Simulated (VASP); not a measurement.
# YNi2B2C (I4/mmm) in VASP: relaxation of cell and atoms with r2SCAN

Aim: the relaxation of cell and atoms of YNi2B2C with r2SCAN.

Everything below comes from runs of VASP 6.6.1. Logs are shortened: lines on timing, memory, paths and dates and some standing lists are left out, and cuts for length are marked.

## (1) The cell of the first run

Symmetry: I4/mmm, No. 139, tetragonal system. Conventional cell: a = 3.510 Å, b = 3.510 Å, c = 10.530 Å, α = 90.00°, β = 90.00°, γ = 90.00°. Within 3.3 Å of Y (site symmetry 4/mmm) lie 4 C at 2.48 Å and 8 B at 2.91 Å and 8 Ni at 3.16 Å. Ni (site symmetry -4m2) has 4 B at 2.08 Å and 4 Ni at 2.48 Å within 2.8 Å. Within 2.0 Å of B (site symmetry 4mm) lie 1 C at 1.52 Å. Within 2.0 Å of C (site symmetry 4/mmm) lie 2 B at 1.52 Å.

## (2) Relaxation of cell and atoms, r2SCAN

The input, POSCAR:

```
YNi2B2C
1.0
   -1.7550000000      1.7550000000      5.2650000000
    1.7550000000     -1.7550000000      5.2650000000
    1.7550000000      1.7550000000     -5.2650000000
Y Ni B C
1 2 2 1
Direct
    0.5000000000      0.5000000000      0.0000000000
    0.7500000000      0.2500000000      0.5000000000
    0.2500000000      0.7500000000      0.5000000000
    0.1439020000      0.1439020000      0.0000000000
    0.8560980000      0.8560980000      0.0000000000
    0.0000000000      0.0000000000      0.0000000000
```

The input, INCAR.step1:

```
ALGO = Normal
EDIFF = 1E-4
ENCUT = 600
GGA = PE
ISMEAR = 1
KPAR = 4
LASPH = True
LCHARG = False
LREAL = False
LWAVE = True
NELM = 60
PREC = Accurate
SIGMA = 0.25
```

The input, INCAR.step2:

```
ALGO = Normal
EDIFF = 1E-6
EDIFFG = -0.005
ENCUT = 600
IBRION = 2
ISIF = 3
ISMEAR = 1
ISTART = 1
KPAR = 4
LASPH = True
LCHARG = False
LMIXTAU = True
LREAL = False
LWAVE = False
METAGGA = R2SCAN
NELM = 60
NSW = 80
PREC = Accurate
SIGMA = 0.25
```

The input, KPOINTS:

```
k-points
0
Gamma
  12 12 12
```

Potentials or basis: VASP PAW PBE potentials, release 64 (Y_sv, Ni, B, C).

The run is started by

```
> cat potpaw_PBE.64/Y_sv/POTCAR potpaw_PBE.64/Ni/POTCAR potpaw_PBE.64/B/POTCAR potpaw_PBE.64/C/POTCAR > POTCAR
> cp INCAR.step1 INCAR
> mpirun -np 4 vasp_std > vasp.out
> cp INCAR.step2 INCAR
> mpirun -np 4 vasp_std > vasp.out
```

OUTCAR:

```text
EDIFF = 1E-6
   EDIFFG = -0.005
   ENCUT = 600
   IBRION = 2
   ISIF = 3
   ISMEAR = 1
   ISTART = 1
   LASPH = True
   LREAL = False
   METAGGA = R2SCAN
   NELM = 60
   NSW = 80
   PREC = Accurate

 ion  position               nearest neighbor table
   1  0.500  0.500  0.000-   6 2.48   6 2.48   6 2.48   6 2.48   4 2.91   4 2.91   5 2.91   4 2.91
                             5 2.91   4 2.91   5 2.91   5 2.91   3 3.16   2 3.16   3 3.16   3 3.16
   2  0.750  0.250  0.500-   5 2.08   4 2.08   5 2.08   4 2.08   3 2.48   3 2.48   3 2.48   3 2.48
                             1 3.16   1 3.16   1 3.16   1 3.16
   3  0.250  0.750  0.500-   5 2.08   4 2.08   5 2.08   4 2.08   2 2.48   2 2.48   2 2.48   2 2.48
                             1 3.16   1 3.16   1 3.16   1 3.16
   4  0.144  0.144  0.000-   6 1.52   3 2.08   2 2.08   2 2.08   3 2.08   1 2.91   1 2.91   1 2.91
                             1 2.91
   5  0.856  0.856  0.000-   6 1.52   3 2.08   2 2.08   2 2.08   3 2.08   1 2.91   1 2.91   1 2.91
                             1 2.91
   6  0.000  0.000  0.000-   4 1.52   5 1.52   1 2.48   1 2.48   1 2.48   1 2.48

  LATTYP: Found a body centered tetragonal cell.
 ALAT       =     3.5100000000
 C/A-ratio  =     3.0000000000

  Lattice vectors:

 A1 = (  -1.7550000000,   1.7550000000,   5.2650000000)
 A2 = (   1.7550000000,  -1.7550000000,   5.2650000000)
 A3 = (   1.7550000000,   1.7550000000,  -5.2650000000)

Analysis of symmetry for initial positions (statically):
=====================================================================
 Subroutine PRICEL returns:
 Original cell was already a primitive cell.

 Routine SETGRP: Setting up the symmetry group for a
 body centered tetragonal supercell.

 Subroutine GETGRP returns: Found 16 space group operations
 (whereof 16 operations were pure point group operations)
 out of a pool of 16 trial point group operations.

The static configuration has the point symmetry D_4h.

Analysis of symmetry for dynamics (positions and initial velocities):
=====================================================================
 Subroutine PRICEL returns:
 Original cell was already a primitive cell.

 Routine SETGRP: Setting up the symmetry group for a
 body centered tetragonal supercell.

 Subroutine GETGRP returns: Found 16 space group operations
 (whereof 16 operations were pure point group operations)
 out of a pool of 16 trial point group operations.

The dynamic configuration has the point symmetry D_4h.

 Subroutine INISYM returns: Found 16 space group operations
 (whereof 16 operations are pure point group operations),
 and found     1 'primitive' translations

----------------------------------------------------------------------------------------

                                     Primitive cell

  volume of cell :      64.8653

  direct lattice vectors                    reciprocal lattice vectors
    -1.755000000  1.755000000  5.265000000     0.000000000  0.284900285  0.094966762
     1.755000000 -1.755000000  5.265000000     0.284900285  0.000000000  0.094966762
     1.755000000  1.755000000 -5.265000000     0.284900285  0.284900285  0.000000000

  length of vectors
     5.820676507  5.820676507  5.820676507     0.300311269  0.300311269  0.402909847

  position of ions in fractional coordinates (direct lattice)
     0.500000000  0.500000000  0.000000000
     0.750000000  0.250000000  0.500000000
     0.250000000  0.750000000  0.500000000
     0.143902000  0.143902000  0.000000000
     0.856098000  0.856098000  0.000000000
     0.000000000  0.000000000  0.000000000

  ion indices of the primitive-cell ions
   primitive index   ion index
                 1           1
                 2           2
                 3           3
                 4           4
                 5           5
                 6           6

----------------------------------------------------------------------------------------

 KPOINTS: k-points

Automatic generation of k-mesh.
 Grid dimensions read from file:
 generate k-points for:   12   12   12

 Generating k-lattice:

  Cartesian coordinates                     Fractional coordinates (reciprocal lattice)
     0.000000000  0.023741690  0.007913897     0.083333333 -0.000000000  0.000000000
     0.023741690  0.000000000  0.007913897    -0.000000000  0.083333333  0.000000000
     0.023741690  0.023741690  0.000000000     0.000000000  0.000000000  0.083333333

  Length of vectors
     0.025025939  0.025025939  0.033575821

  Shift w.r.t. Gamma in fractional coordinates (k-lattice)
     0.000000000  0.000000000  0.000000000

 Subroutine IBZKPT returns following result:
 ===========================================

 Found    163 irreducible k-points:

 Following reciprocal coordinates:
            Coordinates               Weight
  0.000000  0.000000  0.000000      1.000000
  0.083333  0.000000  0.000000      8.000000
  0.166667 -0.000000  0.000000      8.000000
  0.250000 -0.000000  0.000000      8.000000
  0.333333 -0.000000  0.000000      8.000000
  0.416667 -0.000000  0.000000      8.000000
[... 16 lines left out ...]
  0.500000  0.166667  0.000000     16.000000
 -0.416667  0.166667 -0.000000     16.000000
 [... further k-points ...]
   k-points           NKPTS =    163   k-points in BZ     NKDIM =    163   number of bands    NBANDS=     24
   number of dos      NEDOS =    301   number of ions     NIONS =      6
   total plane-waves  NPLWV = 110592
   dimension x,y,z NGX =    48 NGY =   48 NGZ =   48
   dimension x,y,z NGXF=    96 NGYF=   96 NGZF=   96
   ions per type =               1   2   2   1
   NGX,Y,Z   is equivalent  to a cutoff of  13.71, 13.71, 13.71 a.u.
   NGXF,Y,Z  is equivalent  to a cutoff of  27.42, 27.42, 27.42 a.u.
 SYSTEM =  unknown system
   PREC   = accura    normal or accurate (medium, high low for compatibility)
   ISTART =      1    job   : 0-new  1-cont  2-samecut
   ICHARG =      0    charge: 1-file 2-atom 10-const
   ISPIN  =      1    spin polarized calculation?
   LNONCOLLINEAR =      F non collinear calculations
   LSORBIT =      F    spin-orbit coupling
   LASPH  =      T    aspherical Exc in radial PAW
   ENCUT  =  600.0 eV  44.10 Ry    6.64 a.u.  11.63 11.63 11.63*2*pi/ulx,y,z
   NELM   =     60;   NELMIN=  2; NELMDL=  0     # of ELM steps
   EDIFF  = 0.1E-05   stopping-criterion for ELM
   LREAL  =      F    real-space projection
   EDIFFG = -.5E-02   stopping-criterion for IOM
   NSW    =     80    number of steps for IOM
   IBRION =      2    ionic relax: 0-MD 1-quasi-New 2-CG
   NFREE  =      1    steps in history (QN), initial steepest desc. (CG)
   ISIF   =      3    stress and relaxation
   ISYM   =      2    0-nonsym 1-usesym 2-fastsym
   POTIM  = 0.5000    time-step for ionic-motion
   TEBEG  =    0.0;   TEEND  =   0.0 temperature during run
   PSTRESS=    0.0 pullay stress
   NELECT =      41.0000    total number of electrons
   NUPDOWN=      -1.0000    fix difference up-down
   EMIN   =  10.00;   EMAX   =-10.00  energy-range for DOS
   EFERMI =   0.00;   METHOD = LEGACY
   ISMEAR =     1;   SIGMA  =   0.25  broadening in eV -4-tet -1-fermi 0-gaus
   EFERMI_NEDOS =   21; number of points for ismear=-14 and -15
   IALGO  =     38    algorithm
   IMIX   =      4    mixing-type and parameters
     AMIX     =   0.40;   BMIX     =  1.00
     AMIX_MAG =   1.60;   BMIX_MAG =  1.00
  volume/ion in A,a.u.               =      10.81        72.96
  Fermi-wavevector in a.u.,A,eV,Ry     =   1.404964  2.654997 26.856871  1.973924
  Thomas-Fermi vector in A             =   2.527473
   LORBIT       =      0    0 simple, 1 ext, 2 COOP (PROOUT), +10 PAW based schemes
   METAGGA = R2SCAN    functional components
   LHFCALC =     F    Hartree Fock is set to
   AEXX    =    0.0000 exact exchange contribution
   IVDW    =     0    specifies the selected vdW correction
   LEPSILON=     F    determine dielectric tensor
   LRPA    =     F    only Hartree local field effects (RPA)
 conjugate gradient relaxation of ions
 non-spin polarized calculation
 Methfessel and Paxton  Order N= 1 SIGMA  =   0.25
  energy-cutoff  :      600.00
  volume of cell :       64.87
 maximum number of plane-waves:      2194
   NGX = 23   NGY = 23   NGZ = 23

--------------------------------------- Ionic step        1  -------------------------------------------

 number of electron      40.9999997 magnetization

 Free energy of the ion-electron system (eV)
  ---------------------------------------------------
  ext. energy  EPLUGINS =         0.00000000
  ---------------------------------------------------
  free energy    TOTEN  =       -72.21408213 eV

  energy without entropy =      -72.20619274  energy(sigma->0) =      -72.21145233

------------------------ aborting loop because EDIFF is reached ----------------------------------------

  FORCE on cell =-STRESS in cart. coord.  units (eV):
  Direction    XX          YY          ZZ          XY          YZ          ZX
  --------------------------------------------------------------------------------------
  -------------------------------------------------------------------------------------
  Total        0.0475033      0.0475033     -2.1076005      0.0000000     -0.0000000     -0.0000000
  in kB        1.1733350      1.1733350    -52.0578552      0.0000000     -0.0000000     -0.0000000
  external PRESSURE =     -16.5703950 kB  Pullay stress =       0.0000000 kB
[... 101 lines left out ...]
  FREE ENERGIE OF THE ION-ELECTRON SYSTEM (eV)
  ---------------------------------------------------
  free  energy   TOTEN  =       -72.2272028868 eV

  energy  without entropy=      -72.2195993602  energy(sigma->0) =      -72.22466838

[... ionic steps 4 to 14 ...]

--------------------------------------- Ionic step       15  -------------------------------------------

 number of electron      41.0000006 magnetization

------------------------ aborting loop because EDIFF is reached ----------------------------------------
[... 75 lines left out ...]
--------------------------------------- Ionic step       17  -------------------------------------------

 number of electron      41.0000006 magnetization

 Free energy of the ion-electron system (eV)
  ---------------------------------------------------
  ext. energy  EPLUGINS =         0.00000000
  ---------------------------------------------------
  free energy    TOTEN  =       -72.22930172 eV

  energy without entropy =      -72.22317266  energy(sigma->0) =      -72.22725870

 E-fermi :   7.4134     XC(G=0): -12.9708

 val. band max:        7.4019259137   @ k =   0.1667   0.1667   0.0833
 cond. band min:       7.4194392399   @ k =  -0.2500  -0.3333   0.1667
 fundamental gap:      0.0175133262
 Fermi energy:         7.4133743443

 k-point     1 :       0.0000    0.0000    0.0000
  band No.  band energies     occupation
      1     -36.4294      2.00000
      2     -15.8611      2.00000
      3     -15.7118      2.00000
      4     -15.7118      2.00000
      5      -7.2185      2.00000
      6      -1.9708      2.00000
[... 637 lines left out ...]
     23      10.0455     -0.00000
     24      11.3296     -0.00000

 [... further k-points ...]

------------------------ aborting loop because EDIFF is reached ----------------------------------------

  FORCE on cell =-STRESS in cart. coord.  units (eV):
  Direction    XX          YY          ZZ          XY          YZ          ZX
  --------------------------------------------------------------------------------------
  -------------------------------------------------------------------------------------
  Total       -0.0057152     -0.0057152     -0.0056412      0.0000000      0.0000000     -0.0000000
  in kB       -0.1421556     -0.1421556     -0.1403150      0.0000000      0.0000000     -0.0000000
  external PRESSURE =      -0.1415421 kB  Pullay stress =       0.0000000 kB
[... 21 lines left out ...]
  FREE ENERGIE OF THE ION-ELECTRON SYSTEM (eV)
  ---------------------------------------------------
  free  energy   TOTEN  =       -72.2293017175 eV

  energy  without entropy=      -72.2231726646  energy(sigma->0) =      -72.22725870

 reached required accuracy - stopping structural energy minimisation
```

Wall time 72 min (4 MPI ranks of Intel Xeon Platinum 8375C at 2.90GHz (Ice Lake), shared host); peak memory 0.7 GiB.

Results:

```
Free energy                            : -72.2293 eV
Relaxed volume                         : 10.74 Å³/atom
Relaxed cell                           : a = 5.756 Å, b = 5.756 Å, c = 5.756 Å, α = 144.36°, β = 144.36°, γ = 51.29°
Space group after relaxing (to 0.05 Å) : I4/mmm (No. 139)
Energy gained by relaxing              : 2.5 meV/atom
Ionic steps                            : 17
Pressure after relaxing                : 0.0 GPa
Largest force after relaxing           : 0.004 eV/Å
```

Forces on the atoms (eV/Å):
```
Y    0.000  0.000  0.000
Ni   0.000  0.000  0.000
Ni   0.000  0.000  0.000
B    0.000  0.000 -0.004
B    0.000  0.000  0.004
C    0.000  0.000  0.000
```

The path:
```tsv
step	energy change (eV)	largest force (eV/Å)	pressure (GPa)	volume (Å³)
1	0.0000	0.4133	-1.66	64.87
2	0.0020	0.6499	2.58	63.81
3	-0.0131	0.0689	0.33	64.35
4	-0.0143	0.0719	-0.19	64.50
5	-0.0144	0.0751	-0.49	64.60
6	-0.0151	0.0305	-0.15	64.48
7	-0.0152	0.0085	-0.15	64.42
8	-0.0150	0.0317	0.27	64.31
9	-0.0152	0.0033	0.01	64.40
10	-0.0152	0.0062	0.07	64.41
11	-0.0152	0.0085	0.06	64.41
12	-0.0152	0.0129	0.06	64.43
13	-0.0152	0.0075	-0.15	64.43
14	-0.0152	0.0012	-0.15	64.42
15	-0.0152	0.0042	-0.07	64.42
16	-0.0152	0.0097	-0.02	64.41
17	-0.0152	0.0037	-0.01	64.41
```

Final structure:
```
Y Ni B C
1.0
    -1.76161    1.76161    5.18918
     1.76161   -1.76161    5.18918
     1.76161    1.76161   -5.18918
Y Ni B C
1 2 2 1
Cartesian
  0.0000 0.0000 5.1892
  0.0000 1.7616 2.5946
  1.7616 0.0000 2.5946
  0.0000 0.0000 1.4944
  0.0000 0.0000 8.8840
  0.0000 0.0000 0.0000
```

Caveat: the PAW data sets were made with another functional, which shifts forces and pressure a little.
